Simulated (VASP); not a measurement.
# SiO2 (I2_12_12_1) in VASP: single point with LDA

Aim: the single point of SiO2 with LDA.

All numbers are computed with VASP 6.6.1; they aren't measurements. Logs are shortened: lines on timing, memory, paths and dates and some standing lists are left out, and cuts for length are marked.

## Step 1: The cell of the first run

It takes space group I2_12_12_1 (No. 24, orthorhombic). Conventional cell: a = 4.115 Å, b = 4.420 Å, c = 15.572 Å, α = 90.00°, β = 90.00°, γ = 90.00°. Si (site symmetry 2) has 4 O at 1.62 to 1.63 Å within 2.2 Å. Si (site symmetry 2) has 4 O at 1.62 to 1.64 Å within 2.2 Å. Within 2.2 Å of O (site symmetry 1) lie 2 Si at 1.62 to 1.63 Å. O (site symmetry 2) has 2 Si at 1.62 Å within 2.2 Å. O (site symmetry 2) has 2 Si at 1.64 Å within 2.2 Å.

## Step 2: Single point, LDA

INCAR

```
  ALGO = Normal
  EDIFF = 1E-6
  ENCUT = 520
  GGA = CA
  ISIF = 2
  ISMEAR = 0
  LASPH = True
  LCHARG = False
  LREAL = False
  LUSENCCL = False
  LWAVE = False
  NBANDS = 44
  NELM = 80
  PREC = Accurate
  SIGMA = 0.01
```

KPOINTS

```
k-points
0
Gamma
  4 4 4
```

POSCAR

```
SiO2
1.0
   -2.0577000000      2.2100500000      7.7862000000
    2.0577000000     -2.2100500000      7.7862000000
    2.0577000000      2.2100500000     -7.7862000000
Si O
4 8
Direct
    0.5607868973      0.8107868973      0.7500000000
    0.9392131027      0.6892131027      0.2500000000
    0.8127622467      0.0627622467      0.7500000000
    0.6872377533      0.4372377533      0.2500000000
    0.7002343136      0.3679655190      0.8113341253
    0.0566313938      0.8889001883      0.6886658747
    0.7997656864      0.6110998117      0.6677312054
    0.4433686062      0.1320344810      0.8322687946
    0.2500000000      0.5792044113      0.3292044113
    0.7500000000      0.9207955887      0.1707955887
    0.5629544324      0.7500000000      0.3129544324
    0.9370455676      0.2500000000      0.1870455676
```

Potentials or basis: VASP PAW LDA potentials, release 64 (Si, O).

Command:

```console
> cat potpaw_LDA.64/Si/POTCAR potpaw_LDA.64/O/POTCAR > POTCAR
> mpirun -np 1 vasp_std > vasp.out
```

OUTCAR:

```text
EDIFF = 1E-6
   ENCUT = 520
   GGA = CA
   ISIF = 2
   ISMEAR = 0
   LASPH = True
   LREAL = False
   NELM = 80
   PREC = Accurate

 ion  position               nearest neighbor table
   1  0.561  0.811  0.750-  10 1.62   9 1.62   8 1.63   7 1.63   4 2.85   4 2.85   2 2.91   2 2.91

   2  0.939  0.689  0.250-   9 1.62  10 1.62   6 1.63   5 1.63   3 2.85   3 2.85   1 2.91   1 2.91

   3  0.813  0.063  0.750-   5 1.62   6 1.62  11 1.64  12 1.64   4 2.84   4 2.84   2 2.85   2 2.85

   4  0.687  0.437  0.250-   7 1.62   8 1.62  11 1.64  12 1.64   3 2.84   3 2.84   1 2.85   1 2.85

   5  0.700  0.368  0.811-   3 1.62   2 1.63
   6  0.057  0.889  0.689-   3 1.62   2 1.63
   7  0.800  0.611  0.668-   4 1.62   1 1.63
   8  0.443  0.132  0.832-   4 1.62   1 1.63
   9  0.250  0.579  0.329-   2 1.62   1 1.62
  10  0.750  0.921  0.171-   1 1.62   2 1.62
  11  0.563  0.750  0.313-   4 1.64   3 1.64
  12  0.937  0.250  0.187-   3 1.64   4 1.64

  LATTYP: Found a body centered orthorhombic cell.
 ALAT       =     4.1154000000
 B/A-ratio  =     1.0740389756
 C/A-ratio  =     3.7839335180

  Lattice vectors:

 A1 = (  -2.0577000000,   2.2100500000,   7.7862000000)
 A2 = (   2.0577000000,  -2.2100500000,   7.7862000000)
 A3 = (   2.0577000000,   2.2100500000,  -7.7862000000)

Analysis of symmetry for initial positions (statically):
=====================================================================
 Subroutine PRICEL returns:
 Original cell was already a primitive cell.

 Routine SETGRP: Setting up the symmetry group for a
 body centered orthorhombic supercell.

 Subroutine GETGRP returns: Found  4 space group operations
 (whereof  1 operations were pure point group operations)
 out of a pool of  8 trial point group operations.

The static configuration has the point symmetry C_1 .
 The point group associated with its full space group is D_2 .

Analysis of symmetry for dynamics (positions and initial velocities):
=====================================================================
 Subroutine PRICEL returns:
 Original cell was already a primitive cell.

 Routine SETGRP: Setting up the symmetry group for a
 body centered orthorhombic supercell.

 Subroutine GETGRP returns: Found  4 space group operations
 (whereof  1 operations were pure point group operations)
 out of a pool of  8 trial point group operations.

The dynamic configuration has the point symmetry C_1 .
 The point group associated with its full space group is D_2 .

 Subroutine INISYM returns: Found  4 space group operations
 (whereof  1 operations are pure point group operations),
 and found     1 'primitive' translations

----------------------------------------------------------------------------------------

                                     Primitive cell

  volume of cell :     141.6347

  direct lattice vectors                    reciprocal lattice vectors
    -2.057700000  2.210050000  7.786200000     0.000000000  0.226239225  0.064216177
     2.057700000 -2.210050000  7.786200000     0.242989746  0.000000000  0.064216177
     2.057700000  2.210050000 -7.786200000     0.242989746  0.226239225  0.000000000

  length of vectors
     8.351249052  8.351249052  8.351249052     0.235176326  0.251331920  0.332006331

  position of ions in fractional coordinates (direct lattice)
     0.560786897  0.810786897  0.750000000
     0.939213103  0.689213103  0.250000000
     0.812762247  0.062762247  0.750000000
     0.687237753  0.437237753  0.250000000
     0.700234314  0.367965519  0.811334125
     0.056631394  0.888900188  0.688665875
     0.799765686  0.611099812  0.667731205
     0.443368606  0.132034481  0.832268795
     0.250000000  0.579204411  0.329204411
     0.750000000  0.920795589  0.170795589
     0.562954432  0.750000000  0.312954432
     0.937045568  0.250000000  0.187045568

  ion indices of the primitive-cell ions
   primitive index   ion index
                 1           1
                 2           2
                 3           3
                 4           4
                 5           5
                 6           6
                 7           7
                 8           8
                 9           9
                10          10
                11          11
                12          12

----------------------------------------------------------------------------------------

 KPOINTS: k-points

Automatic generation of k-mesh.
 Grid dimensions read from file:
 generate k-points for:    4    4    4

 Generating k-lattice:

  Cartesian coordinates                     Fractional coordinates (reciprocal lattice)
     0.000000000  0.056559806  0.016054044     0.250000000  0.000000000  0.000000000
     0.060747436  0.000000000  0.016054044     0.000000000  0.250000000  0.000000000
     0.060747436  0.056559806  0.000000000     0.000000000  0.000000000  0.250000000

  Length of vectors
     0.058794082  0.062832980  0.083001583

  Shift w.r.t. Gamma in fractional coordinates (k-lattice)
     0.000000000  0.000000000  0.000000000

 Subroutine IBZKPT returns following result:
 ===========================================

 Found     18 irreducible k-points:

 Following reciprocal coordinates:
            Coordinates               Weight
  0.000000  0.000000  0.000000      1.000000
  0.250000  0.000000  0.000000      4.000000
  0.500000  0.000000  0.000000      2.000000
  0.000000  0.250000  0.000000      4.000000
  0.250000  0.250000  0.000000      8.000000
  0.500000  0.250000  0.000000      8.000000
[... 10 lines left out ...]
 -0.250000 -0.250000  0.250000      2.000000
  0.500000  0.500000  0.500000      1.000000
   k-points           NKPTS =     18   k-points in BZ     NKDIM =     18   number of bands    NBANDS=     44
   number of dos      NEDOS =    301   number of ions     NIONS =     12
   total plane-waves  NPLWV = 262144
   dimension x,y,z NGX =    64 NGY =   64 NGZ =   64
   dimension x,y,z NGXF=   128 NGYF=  128 NGZF=  128
   ions per type =               4   8
   NGX,Y,Z   is equivalent  to a cutoff of  12.74, 12.74, 12.74 a.u.
   NGXF,Y,Z  is equivalent  to a cutoff of  25.48, 25.48, 25.48 a.u.
 SYSTEM =  unknown system
   PREC   = accura    normal or accurate (medium, high low for compatibility)
   ISTART =      0    job   : 0-new  1-cont  2-samecut
   ICHARG =      2    charge: 1-file 2-atom 10-const
   ISPIN  =      1    spin polarized calculation?
   LNONCOLLINEAR =      F non collinear calculations
   LSORBIT =      F    spin-orbit coupling
   LASPH  =      T    aspherical Exc in radial PAW
   ENCUT  =  520.0 eV  38.22 Ry    6.18 a.u.  15.53 15.53 15.53*2*pi/ulx,y,z
   NELM   =     80;   NELMIN=  2; NELMDL= -5     # of ELM steps
   EDIFF  = 0.1E-05   stopping-criterion for ELM
   LREAL  =      F    real-space projection
   EDIFFG = 0.1E-04   stopping-criterion for IOM
   NSW    =      0    number of steps for IOM
   IBRION =     -1    ionic relax: 0-MD 1-quasi-New 2-CG
   NFREE  =      0    steps in history (QN), initial steepest desc. (CG)
   ISIF   =      2    stress and relaxation
   ISYM   =      2    0-nonsym 1-usesym 2-fastsym
   POTIM  = 0.5000    time-step for ionic-motion
   TEBEG  =    0.0;   TEEND  =   0.0 temperature during run
   PSTRESS=    0.0 pullay stress
   NELECT =      64.0000    total number of electrons
   NUPDOWN=      -1.0000    fix difference up-down
   EMIN   =  10.00;   EMAX   =-10.00  energy-range for DOS
   EFERMI =   0.00;   METHOD = LEGACY
   ISMEAR =     0;   SIGMA  =   0.01  broadening in eV -4-tet -1-fermi 0-gaus
   EFERMI_NEDOS =   21; number of points for ismear=-14 and -15
   IALGO  =     38    algorithm
   IMIX   =      4    mixing-type and parameters
     AMIX     =   0.40;   BMIX     =  1.00
     AMIX_MAG =   1.60;   BMIX_MAG =  1.00
  volume/ion in A,a.u.               =      11.80        79.65
  Fermi-wavevector in a.u.,A,eV,Ry     =   1.256256  2.373980 21.472441  1.578180
  Thomas-Fermi vector in A             =   2.389973
   LORBIT       =      0    0 simple, 1 ext, 2 COOP (PROOUT), +10 PAW based schemes
   GGA     = CA    functional components
   LHFCALC =     F    Hartree Fock is set to
   AEXX    =    0.0000 exact exchange contribution
   IVDW    =     0    specifies the selected vdW correction
   LEPSILON=     F    determine dielectric tensor
   LRPA    =     F    only Hartree local field effects (RPA)
 non-spin polarized calculation
 Gauss-broadening in eV      SIGMA  =   0.01
  energy-cutoff  :      520.00
  volume of cell :      141.63
 maximum number of plane-waves:      3843
 NGX is ok and might be reduce to    64
   NGX = 31   NGY = 31   NGZ = 31

 number of electron      63.9999987 magnetization

 Free energy of the ion-electron system (eV)
  ---------------------------------------------------
  ext. energy  EPLUGINS =         0.00000000
  ---------------------------------------------------
  free energy    TOTEN  =      -101.93588394 eV

  energy without entropy =     -101.93588394  energy(sigma->0) =     -101.93588394

 E-fermi :   1.3746     XC(G=0): -10.1697

 val. band max:        1.3192559360   @ k =   0.5000   0.5000   0.0000
 cond. band min:       6.7168753161   @ k =   0.0000   0.0000   0.0000
 fundamental gap:      5.3976193801
 Fermi energy:         1.3746094215

 k-point     1 :       0.0000    0.0000    0.0000
  band No.  band energies     occupation
      1     -18.0823      2.00000
      2     -17.0220      2.00000
      3     -16.9724      2.00000
      4     -15.6956      2.00000
      5     -15.6063      2.00000
      6     -15.5499      2.00000
[... 36 lines left out ...]
     43      13.6055      0.00000
     44      14.5498      0.00000
[... 758 lines left out ...]
      4     -16.0570      2.00000
      5     -15.7074      2.00000
      6     -15.5116      2.00000
[... 36 lines left out ...]
     43      13.7097      0.00000
     44      13.9113      0.00000

------------------------ aborting loop because EDIFF is reached ----------------------------------------

  FORCE on cell =-STRESS in cart. coord.  units (eV):
  Direction    XX          YY          ZZ          XY          YZ          ZX
  --------------------------------------------------------------------------------------
  -------------------------------------------------------------------------------------
  Total        0.8503291      0.3874322     -0.4449429      0.0000000      0.0000000      0.0000000
  in kB        9.6189551      4.3826481     -5.0332115      0.0000000      0.0000000      0.0000000
  external PRESSURE =       2.9894639 kB  Pullay stress =       0.0000000 kB

 VOLUME and BASIS-vectors are now :
 -----------------------------------------------------------------------------
  energy-cutoff  :      520.00
  volume of cell :      141.63
      direct lattice vectors                 reciprocal lattice vectors
    -2.057700000  2.210050000  7.786200000     0.000000000  0.226239225  0.064216177
     2.057700000 -2.210050000  7.786200000     0.242989746  0.000000000  0.064216177
     2.057700000  2.210050000 -7.786200000     0.242989746  0.226239225  0.000000000

 POSITION                                       TOTAL-FORCE (eV/Angst)
 -----------------------------------------------------------------------------------
      2.05770      1.10502      4.83970        -0.000000      0.000000     -0.010116
     -0.00000      1.10502     10.73270        -0.000000      0.000000      0.010116
     -0.00000      3.31507      0.97736        -0.000000     -0.000000     -0.007531
      0.00000      1.10502      6.80884        -0.000000      0.000000      0.007531
      0.98577      2.52742      2.00001         0.006649     -0.050530      0.004908
      3.12963     -0.31737      2.00001        -0.006649      0.050530      0.004908
      0.98577      1.89268      5.78619         0.006649      0.050530     -0.004908
      1.07193      2.52742     -2.00001        -0.006649     -0.050530     -0.004908
      1.35481      0.00000      3.89310        -0.040558      0.000000     -0.000000
      0.70289      0.00000     11.67930         0.040558      0.000000      0.000000
      1.02885      0.27826      7.78620        -0.000000     -0.048855      0.000000
     -1.02885      1.93179      7.78620        -0.000000      0.048855     -0.000000
 -----------------------------------------------------------------------------------
    total drift:                               -0.000004     -0.000003     -0.000003

  FREE ENERGIE OF THE ION-ELECTRON SYSTEM (eV)
  ---------------------------------------------------
  free  energy   TOTEN  =      -101.9358839427 eV

  energy  without entropy=     -101.9358839427  energy(sigma->0) =     -101.93588394
```

It took 81 s on 1 × NVIDIA H100 80GB with 1 thread of Intel Xeon Platinum 8481C at 2.70GHz (Sapphire Rapids), shared host; peak memory 1.4 GiB.

Results:

```yaml
Free_energy: -101.9359 eV
Pressure: 0.3 GPa
Largest_force: 0.051 eV/Å
Band_gap_on_the_k_mesh: 5.40 eV, indirect (least direct gap 5.45 eV)
```

Forces in eV/Å, atoms in the order of the input:
```
Si   0.000  0.000 -0.010
Si   0.000  0.000  0.010
Si   0.000  0.000 -0.008
Si   0.000  0.000  0.008
O    0.007 -0.051  0.005
O   -0.007  0.051  0.005
O    0.007  0.051 -0.005
O   -0.007 -0.051 -0.005
O   -0.041  0.000  0.000
O    0.041  0.000  0.000
O    0.000 -0.049  0.000
O    0.000  0.049  0.000
```

Caveat: the k points lie up to 0.52 Å⁻¹ apart. A k mesh can miss the band edges.
